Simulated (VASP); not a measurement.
# ZrGe2Mo: structure and properties in VASP

Aim: relax ZrGe2Mo, then compute properties on the relaxed cell. The steps: rough relaxation of the start cell, full relaxation (optB88-vdW), single point with fields (optB88-vdW), bands along the symmetry lines (optB88-vdW), total and projected DOS (optB88-vdW) and bands along the symmetry lines (TB-mBJ). The cell is invented: it takes the structure of a Materials Project entry for ZrMoC2 (space group 166 there), with some of its atoms replaced by other elements, volume scaled by an estimate. It may not be a known or stable phase.

Program: VASP 6.6.1. Level of theory: optB88-vdW; plane waves and PAW (Mo_sv, Zr_sv, Ge_d). Results are calculated unless marked as measured.

Report form: the programs' logs are mostly left out.

## 1. The structure

Before any relaxation, the start is as follows. It takes space group R-3m (No. 166, trigonal). Conventional cell: a = 3.497 Å, b = 3.497 Å, c = 17.212 Å, α = 90.00°, β = 90.00°, γ = 120.00°. Nearest to Mo lie 6 Ge at 2.42 Å. Nearest to Zr lie 6 Ge at 2.53 Å. Nearest to Ge lie 3 Mo at 2.42 Å and 3 Zr at 2.53 Å. It derives from ZrMoC2. it takes the structure of a Materials Project entry for ZrMoC2 (space group 166 there), with some of its atoms replaced by other elements, volume scaled by an estimate. Farther neighbours are not listed.

## 2. Rough relaxation of the start cell

The start is only an estimate, so a cheap relaxation brings it near a minimum before any careful run. optB88-vdW pairs nonlocal correlation with a B88-type exchange refitted to the binding of molecular dimers. LUSE_VDW switches on a nonlocal correlation term for dispersion.

INCAR reads:

```
SYSTEM = ZrGe2Mo
PREC = Normal
ENCUT = 410
EDIFF = 1E-05
NELM = 60
ISMEAR = 0
SIGMA = 0.05
LREAL = .FALSE.
ALGO = Fast
GGA = BO
AGGAC = 0
LUSE_VDW = .TRUE.
PARAM1 = 0.1833333333
PARAM2 = 0.22
LASPH = .TRUE.
NBANDS = 33
LORBIT = 11
LWAVE = .FALSE.
LCHARG = .FALSE.
KPAR = 2
IBRION = 2
NSW = 40
ISIF = 3
EDIFFG = -0.04
```

POSCAR reads:

```
ZrGe2Mo
1.0
    1.7485110000      1.0095030000      5.7372860000
   -1.7485110000      1.0095030000      5.7372860000
    0.0000000000     -2.0190070000      5.7372860000
Mo Zr Ge
1 1 2
Direct
    0.0000000000      0.0000000000      0.0000000000
    0.5000000000      0.5000000000      0.5000000000
    0.2556410000      0.2556410000      0.2556410000
    0.7443590000      0.7443590000      0.7443590000
```

KPOINTS reads:

```
Automatic mesh
0
Gamma
6 6 6
0 0 0
```

The projector-augmented-wave data sets are Mo_sv, Zr_sv and Ge_d (PBE family, release 64).

Run with:

```
mpirun -np 2 vasp_std
```

Wall time 16 min (2 MPI ranks of AMD EPYC 7R43, shared host); peak memory 0.7 GiB; 31 min of CPU time.

The k-mesh is coarse for a metal. This relaxation is a rough one on cheap settings, only to bring the start near its minimum. The PAW data sets were made with PBE, which is usual practice but a small mismatch for other functionals. After so large a change of volume the plane waves of the start cell no longer fit, so the final stress carries a basis-set error. The run keeps the 12 symmetry operations of its start, so it cannot find a distortion of lower symmetry.

Relaxation path:

| step | energy less that of the first step (eV) | largest force (eV/Å) | pressure (GPa) | volume (Å³) |
| --- | --- | --- | --- | --- |
| 1 | 0.0000 | 0.2707 | 40.97 | 60.76 |
| 2 | 1.0393 | 0.2805 | -22.12 | 101.72 |
| 3 | -1.4369 | 0.2236 | -2.58 | 75.44 |
| 4 | -1.4463 | 0.2081 | -0.34 | 74.30 |
| 5 | -1.4465 | 0.2007 | 0.26 | 74.01 |
| 6 | -1.4490 | 0.0820 | 0.13 | 74.05 |
| 7 | -1.4496 | 0.0247 | 0.15 | 74.07 |

| conventional cell, symmetrised | before | after | change |
| --- | --- | --- | --- |
| a (Å) | 3.497 | 3.736 | +6.8 % |
| b (Å) | 3.497 | 3.736 | +6.8 % |
| c (Å) | 17.212 | 18.385 | +6.8 % |
| volume (Å³/atom) | 15.19 | 18.52 | +21.9 % |

The relaxed structure:

```
Mo Zr Ge
1.0
     1.86787    1.07841    6.12836
    -1.86787    1.07841    6.12836
     0.00000   -2.15683    6.12836
Mo Zr Ge
1 1 2
Direct
  0.00000 0.00000 0.00000
  0.50000 0.50000 0.50000
  0.25598 0.25598 0.25598
  0.74402 0.74402 0.74402
```

Numbers from this step:

* electrons: 54
* bands: 33
* irreducible k-points: 32
* symmetry operations: 12
* free energy (TOTEN): -16.43 eV
* energy at zero smearing: -16.42 eV
* Fermi energy: 8.900 eV
* pressure: 0.1523 GPa
* metallic: yes
* SCF cycles over all ionic steps: 159

It ends with a largest force of 0.025 eV/Å and a pressure of 0.15 GPa.

## 3. Full relaxation (optB88-vdW)

Properties are meant for the cell that this level of theory prefers, so cell and atoms are relaxed first (ISIF = 3) until forces and stress are small; EDIFFG sets the threshold.

INCAR reads:

```
SYSTEM = ZrGe2Mo
PREC = Accurate
ENCUT = 410
EDIFF = 1E-06
NELM = 100
ISMEAR = 0
SIGMA = 0.05
LREAL = .FALSE.
ALGO = Normal
GGA = BO
AGGAC = 0
LUSE_VDW = .TRUE.
PARAM1 = 0.1833333333
PARAM2 = 0.22
LASPH = .TRUE.
NBANDS = 33
LORBIT = 11
LWAVE = .FALSE.
LCHARG = .FALSE.
KPAR = 2
IBRION = 2
NSW = 60
ISIF = 3
EDIFFG = -0.01
```

POSCAR reads:

```
ZrGe2Mo
1.0
    1.8678682114      1.0784138801      6.1283574310
   -1.8678682114      1.0784138801      6.1283574310
    0.0000000000     -2.1568288969      6.1283574430
Mo Zr Ge
1 1 2
Direct
    0.0000000000      0.0000000000      0.0000000000
    0.5000000000      0.5000000000      0.5000000000
    0.2559839542      0.2559839542      0.2559839542
    0.7440160458      0.7440160458      0.7440160458
```

KPOINTS reads:

```
Automatic mesh
0
Gamma
7 7 7
0 0 0
```

Run with:

```
mpirun -np 2 vasp_std
```

Wall time 18 min (2 MPI ranks); peak memory 1.7 GiB; 35 min of CPU time.

The steps of the relaxation:

| step | energy less that of the first step (eV) | largest force (eV/Å) | pressure (GPa) | volume (Å³) |
| --- | --- | --- | --- | --- |
| 1 | 0.0000 | 0.0845 | 0.25 | 74.07 |
| 2 | -0.0004 | 0.0355 | -0.29 | 74.37 |
| 3 | -0.0005 | 0.0449 | -0.22 | 74.31 |
| 4 | -0.0006 | 0.0136 | 0.02 | 74.21 |
| 5 | -0.0007 | 0.0009 | -0.03 | 74.23 |

| conventional cell, symmetrised | before | after | change |
| --- | --- | --- | --- |
| a (Å) | 3.736 | 3.738 | +0.1 % |
| b (Å) | 3.736 | 3.738 | +0.1 % |
| c (Å) | 18.385 | 18.404 | +0.1 % |
| volume (Å³/atom) | 18.52 | 18.56 | +0.2 % |

Final coordinates:

```xyz
4
Lattice="1.8690 1.0790 6.1346 -1.8690 1.0790 6.1346 0.0000 -2.1581 6.1346" Properties=species:S:1:pos:R:3 pbc="T T T"
Mo    0.0000    0.0000    0.0000
Zr    0.0000    0.0000    9.2018
Ge    0.0000    0.0000    4.7177
Ge    0.0000    0.0000   13.6860
```

This step gave:

```yaml
irreducible_k_points: 44
free_energy_toten: -16.48 eV
energy_at_zero_smearing: -16.48 eV
fermi_energy: 8.879 eV
pressure: -0.03031 GPa
scf_cycles_over_all_ionic_steps: 40
```

It ends with a largest force of 0.001 eV/Å and a pressure of -0.03 GPa.

## 4. Single point with fields (optB88-vdW)

The relaxed cell gets a fresh self-consistent run, on a basis set for its own volume, to fix the density and to check the remaining stress.

Edit INCAR of step 3 so:

```diff
@@ -18,7 +18,5 @@
 LWAVE = .FALSE.
-LCHARG = .FALSE.
-KPAR = 2
-IBRION = 2
-NSW = 60
-ISIF = 3
-EDIFFG = -0.01
+LCHARG = .TRUE.
+ISIF = 2
+LELF = .TRUE.
+LVHAR = .TRUE.
```

POSCAR reads:

```
ZrGe2Mo
1.0
    1.8689637306      1.0790463779      6.1345652921
   -1.8689637306      1.0790463779      6.1345652921
    0.0000000000     -2.1580938943      6.1345653043
Mo Zr Ge
1 1 2
Direct
    0.0000000000      0.0000000000      0.0000000000
    0.5000000000      0.5000000000      0.5000000000
    0.2563436781      0.2563436781      0.2563436781
    0.7436563219      0.7436563219      0.7436563219
```

KPOINTS is that of step 3.

Run with:

```
mpirun -np 2 vasp_std
```

Elapsed: 4.8 min, on 2 MPI ranks; peak memory 1 GiB; 9.5 min of CPU time.

Numbers from this step:

| Quantity | Value |
| --- | --- |
| SCF cycles | 14 |
| bands | 34 |
| pressure | -0.01876 GPa |

Valence electrons inside each PAW sphere by angular momentum. Sphere charges, by row:

| atom | s (e) | p (e) | d (e) | tot (e) |
| --- | --- | --- | --- | --- |
| Mo1 | 2.255 | 6.125 | 4.007 | 12.39 |
| Zr2 | 2.142 | 5.969 | 1.696 | 9.807 |
| Ge3 | 1.154 | 1.388 | 10.04 | 12.58 |
| Ge4 | 1.154 | 1.388 | 10.04 | 12.58 |

Valence density in the ac plane of the cell as run, not the conventional one, at fractional y = 0.000, with atoms of Mo within 0.2 Å of it. It is the smooth field of the valence electrons, not physical close to the nuclei.

Ten steps, logarithmic in the rise over the least value, from '_' (0.1 e/Å³) to '@' (7.2 e/Å³), each cell a mean:
```
@@@@%%++--::........________..--**%%
%%@@@@##==::::::::....________..--**
++%%%%%%**--::----::::..________..--
::++**##**==----------::..________..
..::==++++==------====--::..________
..::::------::::--======--::..______
..::::----::::::::--==++==--::..____
....::------::....::--======--::..__
....::--------::....::--====--::....
....::----====--::....::--------::..
____..::--==++==--::..::::------::..
..____..::--==++==--::::::----::::..
..______..::--====----::--====--::::
..________..::------------++****==--
--..________..::----------++##%%##++
**--..________..::::::::::==**%%@@%%
@@**--..________......::::::++%%@@@@
@@@@**--......__............::++%%@@
```
Columns run along a (6.5 Å), rows up along c (6.5 Å). Atoms in or near the plane, at fractional coordinates: Mo at (0.00, 0.00).

Electrostatic potential energy in the ac plane of the cell as run, not the conventional one, at fractional y = 0.000, with atoms of Mo within 0.2 Å of it. With pseudopotentials it is smooth inside the atoms' cores, unlike the true potential.

Values in eV, 10 rows by 16 columns, each cell a mean:
```
-58 -60 -48 -19  -2   1   1   1   1   1   2   2   2   0 -14 -41
-21 -41 -49 -39 -15  -3  -2  -3  -3  -1   0   1   2   3   2  -3
  1  -4 -14 -21 -16  -5  -2  -5 -13 -12  -5  -1   1   2   2   2
  2   0  -1  -3  -3  -2  -1  -1  -6 -18 -21 -11  -2   0   1   2
  1   1  -2  -5  -7  -4   0   1   1  -2 -11 -16 -10  -2   0   1
  2   1   0  -4 -14 -19 -11  -2   1   1  -1  -3  -5  -2  -1   1
  2   2   1   0  -3 -12 -20 -16  -5  -1  -2  -4  -5  -3  -1   1
  1   3   2   2   1  -1  -4 -10  -8  -3  -3 -11 -27 -29 -18  -5
-22  -3   2   3   2   1   1   0  -1  -1  -1  -4 -23 -48 -55 -45
-58 -40 -12   0   2   2   2   1   1   1   1   1  -3 -24 -52 -61
```
Columns run along a (6.5 Å; values clipped at the 3rd and 97th percentile), rows up along c (6.5 Å). Atoms in or near the plane, at fractional coordinates: Mo at (0.00, 0.00).

ELF in the ac plane of the cell as run, not the conventional one, at fractional y = 0.000, with atoms of Mo within 0.2 Å of it. It is the smooth field of the valence electrons, not physical close to the nuclei.

Ten even steps from '_' (0.15) to '@' (0.72), each cell a mean:
```
++**@@==..==++++==--::::::::..__==@@
@@%%@@%%::--**##****==::........__==
==%%@@@@++::++****##**==..____....__
..--**##++::--******##**==..____....
--::::----....++******##**==..__..::
==++==--..____--********##**==....::
==******++::..::++********##**==::::
--**##******==----++********##**==::
--++##********++====++********##**--
----**##**********==--++**********==
--::--**##********++--::--++****##++
--....==**##********==..__..--++**++
--..__..--**##********::__..::::--==
::::____..--**##******++..--++++::..
......____..==**##******----##@@%%==
==____..____..--**####**==::**@@@@@@
@@++__..::....::--++****++::--%%%%**
==@@==..::------------====--..==@@++
```
Columns run along a (6.5 Å), rows up along c (6.5 Å). Atoms in or near the plane, at fractional coordinates: Mo at (0.00, 0.00).

In this run the pressure is -0.02 GPa, small enough to go on.

## 5. Bands along the symmetry lines (optB88-vdW)

Levels along the symmetry lines show where the bands peak and cross; KPOINTS_OPT computes them in the converged potential.

Edit INCAR of step 4 so:

```diff
@@ -15,8 +15,6 @@
 LASPH = .TRUE.
-NBANDS = 33
+NBANDS = 41
 LORBIT = 11
 LWAVE = .FALSE.
-LCHARG = .TRUE.
-ISIF = 2
-LELF = .TRUE.
-LVHAR = .TRUE.
+LCHARG = .FALSE.
+KPAR = 2
```

POSCAR is that of step 4.

KPOINTS is that of step 4.

KPOINTS_OPT reads:

```
Line mode
16
Line-mode
Reciprocal
  0.00000000   0.00000000   0.00000000 GAMMA
  0.50000000   0.00000000   0.00000000 L

  0.50000000   0.00000000   0.00000000 L
  0.50000000   0.18729298  -0.18729298 B1

  0.81270702   0.50000000   0.18729298 B
  0.50000000   0.50000000   0.50000000 Z

  0.50000000   0.50000000   0.50000000 Z
  0.00000000   0.00000000   0.00000000 GAMMA

  0.00000000   0.00000000   0.00000000 GAMMA
  0.34364649   0.00000000  -0.34364649 X

  0.65635351   0.34364649   0.00000000 Q
  0.50000000   0.50000000   0.00000000 F

  0.50000000   0.50000000   0.00000000 F
  0.65635351   0.65635351   0.18729298 P1

  0.65635351   0.65635351   0.18729298 P1
  0.50000000   0.50000000   0.50000000 Z

  0.50000000   0.00000000   0.00000000 L
  0.81270702   0.34364649   0.34364649 P
```

Run with:

```
mpirun -np 2 vasp_std
```

Elapsed: 14 min, on 2 MPI ranks; peak memory 1.7 GiB.

Spin-orbit coupling is off here; it would split degenerate levels.

Numbers from this step:

- bands: 41
- pressure: -0.01277 GPa

Electronic bands along the path, in eV, zero at the Fermi level; # counts the bands kept:

| point | #6 | #7 | #8 | #9 | #10 | #11 | #12 | #13 |
| --- | --- | --- | --- | --- | --- | --- | --- | --- |
| Γ | -1.08 | -1.08 | -0.94 | -0.06 | -0.06 | 1.43 | 1.43 | 2.18 |
| 0.53 of the way | -2.74 | -1.94 | -1.62 | -0.64 | 0.12 | 0.84 | 1.31 | 1.77 |
| L | -2.92 | -2.56 | -1.76 | -0.29 | 0.15 | 0.51 | 0.82 | 2.50 |
| 0.47 of the way | -2.87 | -2.72 | -2.44 | 0.10 | 0.28 | 0.93 | 1.27 | 2.55 |
| B1 | -2.92 | -2.47 | -2.40 | -0.17 | 0.52 | 0.58 | 1.67 | 1.98 |
| jump to B | -2.92 | -2.47 | -2.40 | -0.17 | 0.52 | 0.58 | 1.67 | 1.98 |
| 0.47 of the way | -2.56 | -2.49 | -1.56 | -0.74 | 0.18 | 0.86 | 1.05 | 2.18 |
| Z | -2.61 | -1.38 | -1.38 | -0.76 | -0.76 | 0.88 | 0.88 | 1.20 |
| 0.47 of the way | -1.54 | -1.02 | -1.02 | -0.73 | -0.73 | 1.13 | 1.13 | 1.51 |
| Γ | -1.08 | -1.08 | -0.94 | -0.06 | -0.06 | 1.43 | 1.43 | 2.18 |
| 0.47 of the way | -2.63 | -2.28 | -1.99 | -0.56 | 0.27 | 1.10 | 1.28 | 1.69 |
| X | -2.91 | -2.60 | -2.35 | -0.16 | 0.47 | 0.70 | 1.69 | 2.06 |
| jump to Q | -2.91 | -2.60 | -2.35 | -0.16 | 0.47 | 0.70 | 1.69 | 2.06 |
| 0.47 of the way | -3.01 | -2.72 | -1.41 | -0.36 | 0.39 | 0.49 | 1.47 | 2.30 |
| F | -3.10 | -2.42 | -0.08 | -0.04 | 0.07 | 0.55 | 0.98 | 1.41 |
| 0.47 of the way | -3.09 | -2.43 | -0.22 | -0.11 | 0.07 | 0.59 | 1.12 | 1.38 |
| P1 | -3.03 | -2.45 | -0.55 | -0.27 | 0.07 | 0.68 | 1.30 | 1.48 |
| 0.47 of the way | -2.71 | -2.08 | -1.38 | -0.72 | 0.16 | 0.82 | 0.93 | 2.10 |
| Z | -2.61 | -1.38 | -1.38 | -0.76 | -0.76 | 0.88 | 0.88 | 1.20 |
| jump to L | -2.92 | -2.56 | -1.76 | -0.29 | 0.15 | 0.51 | 0.82 | 2.50 |
| 0.47 of the way | -2.77 | -2.74 | -1.39 | -0.35 | 0.13 | 0.64 | 0.92 | 2.41 |
| P | -3.03 | -2.45 | -0.55 | -0.27 | 0.07 | 0.68 | 1.30 | 1.48 |

Of the projections kept (Mo, Zr, Ge), the largest for each band there; the rest of the weight can lie on other orbitals:

| point | #6 | #7 | #8 | #9 | #10 | #11 | #12 | #13 |
| --- | --- | --- | --- | --- | --- | --- | --- | --- |
| Γ | Mo 0.80 | Mo 0.80 | Mo 0.62 | Zr 0.55 | Zr 0.55 | Zr 0.78 | Zr 0.78 | Zr 0.53 |
| L | Zr 0.48 | Mo 0.69 | Zr 0.51 | Mo 0.79 | Mo 0.99 | Zr 0.75 | Mo 0.91 | Zr 0.99 |
| B1 | Ge 0.49 | Mo 0.45 | Ge 0.38 | Mo 0.87 | Mo 0.69 | Mo 0.79 | Zr 0.73 | Zr 0.59 |
| B | Ge 0.49 | Mo 0.45 | Ge 0.38 | Mo 0.87 | Mo 0.69 | Mo 0.79 | Zr 0.73 | Zr 0.59 |
| Z | Zr 0.51 | Zr 0.65 | Zr 0.65 | Mo 0.95 | Mo 0.95 | Zr 0.93 | Zr 0.93 | Mo 0.63 |
| Γ | Mo 0.80 | Mo 0.80 | Mo 0.62 | Zr 0.55 | Zr 0.55 | Zr 0.78 | Zr 0.78 | Zr 0.53 |

There is no gap at this level.

## 6. Total and projected DOS (optB88-vdW)

Here the states are counted by energy and projected on the atoms. The mesh is finer than in the run before.

Edit INCAR of step 5 so:

```diff
@@ -5,3 +5,3 @@
 NELM = 100
-ISMEAR = 0
+ISMEAR = -5
 SIGMA = 0.05
@@ -20 +20,2 @@
 KPAR = 2
+NEDOS = 2001
```

POSCAR is that of step 5.

KPOINTS reads:

```
Automatic mesh
0
Gamma
10 10 10
0 0 0
```

Run with:

```
mpirun -np 2 vasp_std
```

Run time: 14 min. Hardware: 2 MPI ranks; peak memory 1.9 GiB; 27 min of CPU time.

With tetrahedra the forces and stress of a metal are not exact derivatives of the energy.

Numbers from this step:

| Item | Value |
| --- | --- |
| SCF cycles | 16 |
| irreducible k-points | 116 |
| free energy (TOTEN) | -16.47 eV |
| Fermi energy | 8.847 eV |
| pressure | -0.02236 GPa |
| DOS at the Fermi level | 2.828 states/eV/cell |

The density of states has structure finer than the step of the table below, so its rows give means over 1 eV, whole bins alone (the curve runs from -12.0 to 4.92 eV). Peaks (eV: height): total -8.6: 13.0, -2.9: 8.61, -2.7: 9.18, 0.4: 8.29; Mo d -2.7: 2.95, 0.1: 1.70, 0.4: 5.52, 1.3: 1.46; Zr d 1.3: 2.05, 2.0: 1.55, 2.7: 2.36, 3.0: 2.10; Ge p -4.5: 0.756, -3.2: 1.16, -2.9: 1.89, -2.7: 2.06; Ge s -8.6: 7.65.

States under -12.0 eV and over 4.9 eV are left out. Table of density of states by energy, zero at the Fermi level; means over each step; values in states/eV/cell:

| energy (eV) | total | Mo d | Zr d | Ge p | Ge s |
| --- | --- | --- | --- | --- | --- |
| -11 | 0.139 | 1.2e-4 | 8.4e-5 | 7.8e-4 | 0.0650 |
| -10 | 0.654 | 0.00402 | 0.00435 | 0.00704 | 0.322 |
| -9 | 3.12 | 0.165 | 0.0832 | 0.0134 | 1.76 |
| -8 | 0.303 | 0.0103 | 0.00425 | 7.9e-4 | 0.179 |
| -7 | 0 | 0 | 0 | 0 | 0 |
| -6 | 0.00147 | 1.6e-4 | 7.3e-5 | 3.3e-4 | 1.8e-5 |
| -5 | 0.917 | 0.122 | 0.0444 | 0.206 | 0.0156 |
| -4 | 2.42 | 0.377 | 0.148 | 0.574 | 0.0438 |
| -3 | 5.08 | 1.50 | 0.483 | 1.09 | 0.0189 |
| -2 | 2.69 | 0.636 | 0.524 | 0.510 | 0.0122 |
| -1 | 1.62 | 0.603 | 0.271 | 0.220 | 0.00457 |
| 0 | 3.40 | 1.83 | 0.449 | 0.257 | 0.0128 |
| 1 | 3.52 | 1.21 | 1.14 | 0.226 | 0.0292 |
| 2 | 3.04 | 0.651 | 1.11 | 0.289 | 0.0686 |
| 3 | 3.57 | 0.506 | 1.45 | 0.456 | 0.0747 |
| 4 | 2.25 | 0.452 | 0.571 | 0.371 | 0.0860 |

The finer mesh and the other smearing move the Fermi level by -0.03 eV from the 7×7×7 run, a small shift, which tests the Fermi level alone. Of the states within 0.3 eV of the Fermi level, the largest shares in the PAW spheres are Mo d 51 %, Zr d 14 % and Ge p 9 %. The rest lies in smaller channels or between the spheres.

## 7. Bands along the symmetry lines (TB-mBJ)

This step: TB-mBJ; plane waves and PAW (Mo_sv, Zr_sv, Ge_d); invented cell (VASP 6.6.1).

Levels along the symmetry lines show where the bands peak and cross; KPOINTS_OPT computes them in the converged potential. TB-mBJ is a local potential fitted to gaps: it costs far less than a hybrid but gives no energy.

INCAR reads:

```
SYSTEM = ZrGe2Mo
PREC = Accurate
ENCUT = 410
EDIFF = 1E-06
NELM = 150
ISMEAR = 0
SIGMA = 0.05
LREAL = .FALSE.
ALGO = Normal
METAGGA = MBJ
LASPH = .TRUE.
NBANDS = 41
LORBIT = 11
LWAVE = .FALSE.
LCHARG = .FALSE.
KPAR = 2
```

POSCAR is that of step 6.

KPOINTS reads:

```
Automatic mesh
0
Gamma
7 7 7
0 0 0
```

KPOINTS_OPT is that of step 5.

Run with:

```
mpirun -np 2 vasp_std
```

It took 19 min on 2 MPI ranks.

The run was stopped at its time limit, by a STOPCAR file.

The self-consistent loop had finished, and the limit fell in the path of KPOINTS_OPT; fewer path points or more time would be the way on.

## 8. Outcome

```yaml
relaxed_volume: 18.56 Å³/atom
relaxed_conventional_cell_a_b_c: 3.738, 3.738, 18.404 Å; angles 90.0, 90.0, 120.0°
space_group_after_relaxing_within_0p02_a: R-3m (No. 166)
band_gap: none, a metal
dos_at_the_fermi_level: 2.83 states/eV/cell
```

**Reading.** With optB88-vdW, ZrGe2Mo relaxes to 18.56 Å³/atom in space group R-3m (held by the symmetry of the run) and comes out as a metal. Not obtained: bands along the symmetry lines (TB-mBJ), because the run hit its time limit. Bands along the symmetry lines (optB88-vdW): Of the bands kept, 2 cross the Fermi level on this path. Spin-orbit coupling is left out; it would split some degenerate bands. The k-sampling is coarse for a metal, so the Fermi level, pressures and the shape of the cell carry errors. No search among competing phases was made. All values are for a static lattice at zero temperature.

[Lines on the potential files, build, host, timing and source positions are cut from VASP's logs without a mark.]

[Logs are printed without paths, hosts, clocks, repeated set-up lines and the standing remarks that a program may print on its own settings, such as how far it seeks lower states.]

[Hosts, paths, dates, database ids (printed as entryN), source tags and the programs' standing remarks are cut or masked in the printed files.]

[A measured line is paired with the nearest computed mode of its activity, which favours agreement.]

[In band tables of VASP the shares of atoms and orbitals are scaled to a sum of 1 inside the atoms' spheres.]
